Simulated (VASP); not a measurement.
# Si (Ia-3) in VASP: notebook, part 2 of 2

VASP 6.6.1. Earlier steps stand in the parts before.

**3. Single point, RPBE**

INCAR reads:

```
ALGO = Normal
EDIFF = 1E-6
ENCUT = 520
GGA = RP
ISIF = 2
ISMEAR = -1
LASPH = True
LCHARG = False
LREAL = False
LWAVE = False
NBANDS = 26
NELM = 60
PREC = Accurate
SIGMA = 0.05
```

KPOINTS reads:

```
k-points
0
Gamma
  6 6 6
```

POSCAR reads:

```
Si
1.0
   -3.3483943984      3.3483943984      3.3483943984
    3.3483943984     -3.3483943984      3.3483943984
    3.3483943984      3.3483943984     -3.3483943984
Si
8
Direct
    0.2024413741      0.2024413741      0.2024413741
    0.5000000000      0.0000000000      0.2975586259
    0.2975586259      0.5000000000      1.0000000000
    1.0000000000      0.2975586259      0.5000000000
    0.7975586259      0.7975586259      0.7975586259
    0.5000000000      1.0000000000      0.7024413741
    0.7024413741      0.5000000000      0.0000000000
    0.0000000000      0.7024413741      0.5000000000
```

Potentials or basis: VASP PAW PBE potentials, release 64 (Si).

Launch:

```bash
$ cat potpaw_PBE.64/Si/POTCAR > POTCAR
$ mpirun -np 1 vasp_std > vasp.out
```

OUTCAR:

```text
EDIFF = 1E-6
   ENCUT = 520
   GGA = RP
   ISIF = 2
   ISMEAR = -1
   LASPH = True
   LREAL = False
   NELM = 60
   PREC = Accurate

 ion  position               nearest neighbor table
   1  0.202  0.202  0.202-   5 2.35   3 2.41   4 2.41   2 2.41
   2  0.500  0.000  0.298-   6 2.35   4 2.41   1 2.41   3 2.41
   3  0.298  0.500  0.000-   7 2.35   2 2.41   1 2.41   4 2.41
   4  0.000  0.298  0.500-   8 2.35   3 2.41   1 2.41   2 2.41
   5  0.798  0.798  0.798-   1 2.35   6 2.41   7 2.41   8 2.41
   6  0.500  0.000  0.702-   2 2.35   5 2.41   7 2.41   8 2.41
   7  0.702  0.500  0.000-   3 2.35   5 2.41   8 2.41   6 2.41
[... 728 lines left out ...]
  Total       -0.2301770     -0.2301770     -0.2301770      0.0000000      0.0000000      0.0000000
  in kB       -2.4558547     -2.4558547     -2.4558547      0.0000000      0.0000000      0.0000000
  external PRESSURE =      -2.4558547 kB  Pullay stress =       0.0000000 kB

 VOLUME and BASIS-vectors are now :
 -----------------------------------------------------------------------------
  energy-cutoff  :      520.00
  volume of cell :      150.17
      direct lattice vectors                 reciprocal lattice vectors
    -3.348394398  3.348394398  3.348394398     0.000000000  0.149325301  0.149325301
     3.348394398 -3.348394398  3.348394398     0.149325301  0.000000000  0.149325301
     3.348394398  3.348394398 -3.348394398     0.149325301  0.149325301  0.000000000

 POSITION                                       TOTAL-FORCE (eV/Angst)
 -----------------------------------------------------------------------------------
      0.67785      0.67785      0.67785        -0.019917     -0.019917     -0.019917
     -0.67785      2.67054      0.67785         0.019917      0.019917     -0.019917
      0.67785     -0.67785      2.67054        -0.019917      0.019917      0.019917
      2.67054      0.67785     -0.67785         0.019917     -0.019917      0.019917
      2.67054      2.67054      2.67054         0.019917      0.019917      0.019917
      0.67785      4.02625     -0.67785        -0.019917     -0.019917      0.019917
     -0.67785      0.67785      4.02625         0.019917     -0.019917     -0.019917
      4.02625     -0.67785      0.67785        -0.019917      0.019917     -0.019917
 -----------------------------------------------------------------------------------
    total drift:                               -0.000000      0.000000     -0.000000

  FREE ENERGIE OF THE ION-ELECTRON SYSTEM (eV)
  ---------------------------------------------------
  free  energy   TOTEN  =       -39.8975565905 eV

  energy  without entropy=      -39.8933584516  energy(sigma->0) =      -39.89545752
```

OSZICAR:

```text
N       E                     dE             d eps       ncg     rms          rms(c)
DAV:   1     0.614994406028E+02    0.61499E+02   -0.12137E+04   936   0.102E+03
DAV:   2    -0.356142017510E+02   -0.97114E+02   -0.89001E+02  1136   0.143E+02
DAV:   3    -0.403347721221E+02   -0.47206E+01   -0.46289E+01  1236   0.287E+01
DAV:   4    -0.404108623297E+02   -0.76090E-01   -0.75884E-01  1134   0.448E+00
DAV:   5    -0.404122646610E+02   -0.14023E-02   -0.14013E-02  1232   0.566E-01    0.108E+01
DAV:   6    -0.400138402251E+02    0.39842E+00   -0.29678E-01  1180   0.236E+00    0.643E+00
DAV:   7    -0.399011396941E+02    0.11270E+00   -0.44917E-01  1186   0.286E+00    0.582E-01
DAV:   8    -0.398972463339E+02    0.38934E-02   -0.77445E-02  1124   0.131E+00    0.410E-01
DAV:   9    -0.398978713180E+02   -0.62498E-03   -0.32822E-03  1234   0.328E-01    0.252E-01
DAV:  10    -0.398976239924E+02    0.24733E-03   -0.58192E-04  1158   0.126E-01    0.907E-02
DAV:  11    -0.398975568882E+02    0.67104E-04   -0.42824E-04  1174   0.885E-02    0.347E-02
DAV:  12    -0.398975585388E+02   -0.16506E-05   -0.58341E-05  1122   0.357E-02    0.277E-02
DAV:  13    -0.398975569874E+02    0.15514E-05   -0.30342E-06  1042   0.929E-03    0.465E-03
DAV:  14    -0.398975565905E+02    0.39692E-06   -0.13050E-06   644   0.521E-03
   1 F= -.39897557E+02 E0= -.39895458E+02  d E =-.419814E-02
```

stdout:

```text
POSCAR found type information on POSCAR Si
 POSCAR found :  1 types and       8 ions
 scaLAPACK will be used
 -----------------------------------------------------------------------------
|                                                                             |
|                                                                             |
|     You enforced a specific xc type in the INCAR file but a different       |
|     I HOPE YOU KNOW WHAT YOU ARE DOING!                                     |
|                                                                             |
 -----------------------------------------------------------------------------

 LDA part: xc-table for (Slater+PW92), standard interpolation
 POSCAR, INCAR and KPOINTS ok, starting setup
 FFT: planning ... GRIDC
 FFT: planning ... GRID_SOFT
 FFT: planning ... GRID
 WAVECAR not read
 entering main loop
```

Run time: 52 s. Hardware: 1 thread of Intel Xeon Platinum 8488C (Sapphire Rapids), shared host; peak memory 0.31 GiB.

Results:

* Free energy: -39.8976 eV
* Pressure: -0.2 GPa
* Largest force: 0.034 eV/Å
* Band gap on the k mesh: none (metal or under the smearing width)

Forces in eV/Å, atoms in the order of the input:
```
Si  -0.020 -0.020 -0.020
Si   0.020  0.020 -0.020
Si  -0.020  0.020  0.020
Si   0.020 -0.020  0.020
Si   0.020  0.020  0.020
Si  -0.020 -0.020  0.020
Si   0.020 -0.020 -0.020
Si  -0.020  0.020 -0.020
```

Caveat: the PAW data sets were made with another functional, which shifts forces and pressure a little.

**4. Relaxation of cell and atoms, RPBE**

This run uses another cell than the first one, of 18.26 Å³/atom, 0.973 times its volume.

INCAR reads:

```
PREC = Accurate ; ENCUT = 600
EDIFF = 1E-7 ; ISMEAR = -1
SIGMA = 0.05 ; LREAL = False
LASPH = True ; NELM = 80
ALGO = Normal ; ISIF = 3
LWAVE = False ; LCHARG = False
GGA = RP ; IBRION = 2
NSW = 80 ; EDIFFG = -0.01
```

KPOINTS reads:

```
Automatic mesh
0
Gamma
  4 4 4
```

POSCAR reads:

```
Si
1.0
   -3.3180000000      3.3180000000      3.3180000000
    3.3180000000     -3.3180000000      3.3180000000
    3.3180000000      3.3180000000     -3.3180000000
Si
8
Direct
    0.2006000000      0.2006000000      0.2006000000
    0.5000000000      0.0000000000      0.2994000000
    0.2994000000      0.5000000000      0.0000000000
    0.0000000000      0.2994000000      0.5000000000
    0.7994000000      0.7994000000      0.7994000000
    0.5000000000      0.0000000000      0.7006000000
    0.7006000000      0.5000000000      0.0000000000
    0.0000000000      0.7006000000      0.5000000000
```

Launch:

```bash
$ cat potpaw_PBE.64/Si/POTCAR > POTCAR
$ mpirun -np 1 vasp_std > vasp.out
```

Wall time 91 s (1 thread of Intel Xeon Platinum 8488C (Sapphire Rapids), shared host); peak memory 0.31 GiB.

Results (log left out):

| Quantity | Value |
| --- | --- |
| Free energy | -39.8919 eV |
| Relaxed volume | 18.71 Å³/atom |
| Relaxed cell | a = 5.793 Å, b = 5.793 Å, c = 5.793 Å, α = 109.47°, β = 109.47°, γ = 109.47° |
| Space group after relaxing (to 0.05 Å) | Ia-3 (No. 206) |
| Energy gained by relaxing | 5.6 meV/atom |
| Ionic steps | 6 |
| Pressure after relaxing | 0.1 GPa |
| Largest force after relaxing | 0.007 eV/Å |
| Band gap on the k mesh | none (metal or under the smearing width) |

Forces on the atoms (eV/Å):
```
Si   0.004  0.004  0.004
Si  -0.004 -0.004  0.004
Si   0.004 -0.004 -0.004
Si  -0.004  0.004 -0.004
Si  -0.004 -0.004 -0.004
Si   0.004  0.004 -0.004
Si  -0.004  0.004  0.004
Si   0.004 -0.004  0.004
```

Step by step:
```
step  energy change (eV)  largest force (eV/Å)  pressure (GPa)  volume (Å³)
   1              0.0000                0.3122            2.88       146.11
   2             -0.0190                0.1599           -2.12       153.16
   3             -0.0446                0.0290           -0.08       150.04
   4             -0.0445                0.0342           -0.03       149.96
   5             -0.0448                0.0186            0.02       149.80
   6             -0.0449                0.0068            0.06       149.67
```

Final structure:
```
Si
1.0
    -3.34474    3.34474    3.34474
     3.34474   -3.34474    3.34474
     3.34474    3.34474   -3.34474
Si
8
Direct
  0.20245 0.20245 0.20245
  0.50000 0.00000 0.29755
  0.29755 0.50000 0.00000
  0.00000 0.29755 0.50000
  0.79755 0.79755 0.79755
  0.50000 0.00000 0.70245
  0.70245 0.50000 0.00000
  0.00000 0.70245 0.50000
```

Levels at points of the mesh, in eV from the Fermi level:
| k point | band 13 | band 14 | band 15 | band 16 | band 17 | band 18 | band 19 | band 20 |
| --- | --- | --- | --- | --- | --- | --- | --- | --- |
| (0.00, 0.00, 0.00) | -4.08 | -1.56 | -1.56 | -0.97 | 1.56 | 1.56 | 1.56 | 3.51 |
| (0.50, 0.00, 0.00) | -2.25 | -2.25 | -1.43 | -1.43 | 0.31 | 0.31 | 1.89 | 1.89 |
| (0.50, 0.50, 0.50) | -2.66 | -0.66 | 0.01 | 0.01 | 0.01 | 2.58 | 2.74 | 2.74 |

Caveat: the PAW data sets were made with another functional, which shifts forces and pressure a little. Zero-point motion and thermal expansion aren't in these numbers.

**5. The runs side by side**

```tsv
task	cell	k mesh	cutoff (eV)	gap on the mesh (eV)	pressure (GPa)	largest force (eV/Å)
single point	Ia-3, 18.77 Å³/atom	4 × 4 × 4	520	none	-0.3	0.01
single point	Ia-3, 18.77 Å³/atom	6 × 6 × 6	520	none	-0.2	0.03
relaxation of cell and atoms	relaxed	4 × 4 × 4	600	none	0.1	0.01
```

Alike in all rows: level RPBE; potentials or basis VASP PAW PBE potentials, release 64 (Si); no spin polarisation; smearing fermi-dirac 0.05 eV.

Caveats: the PAW data sets were made with another functional, which shifts forces and pressure a little.

Total energies depend on the potentials used, so only differences within one code and one set of settings carry meaning.
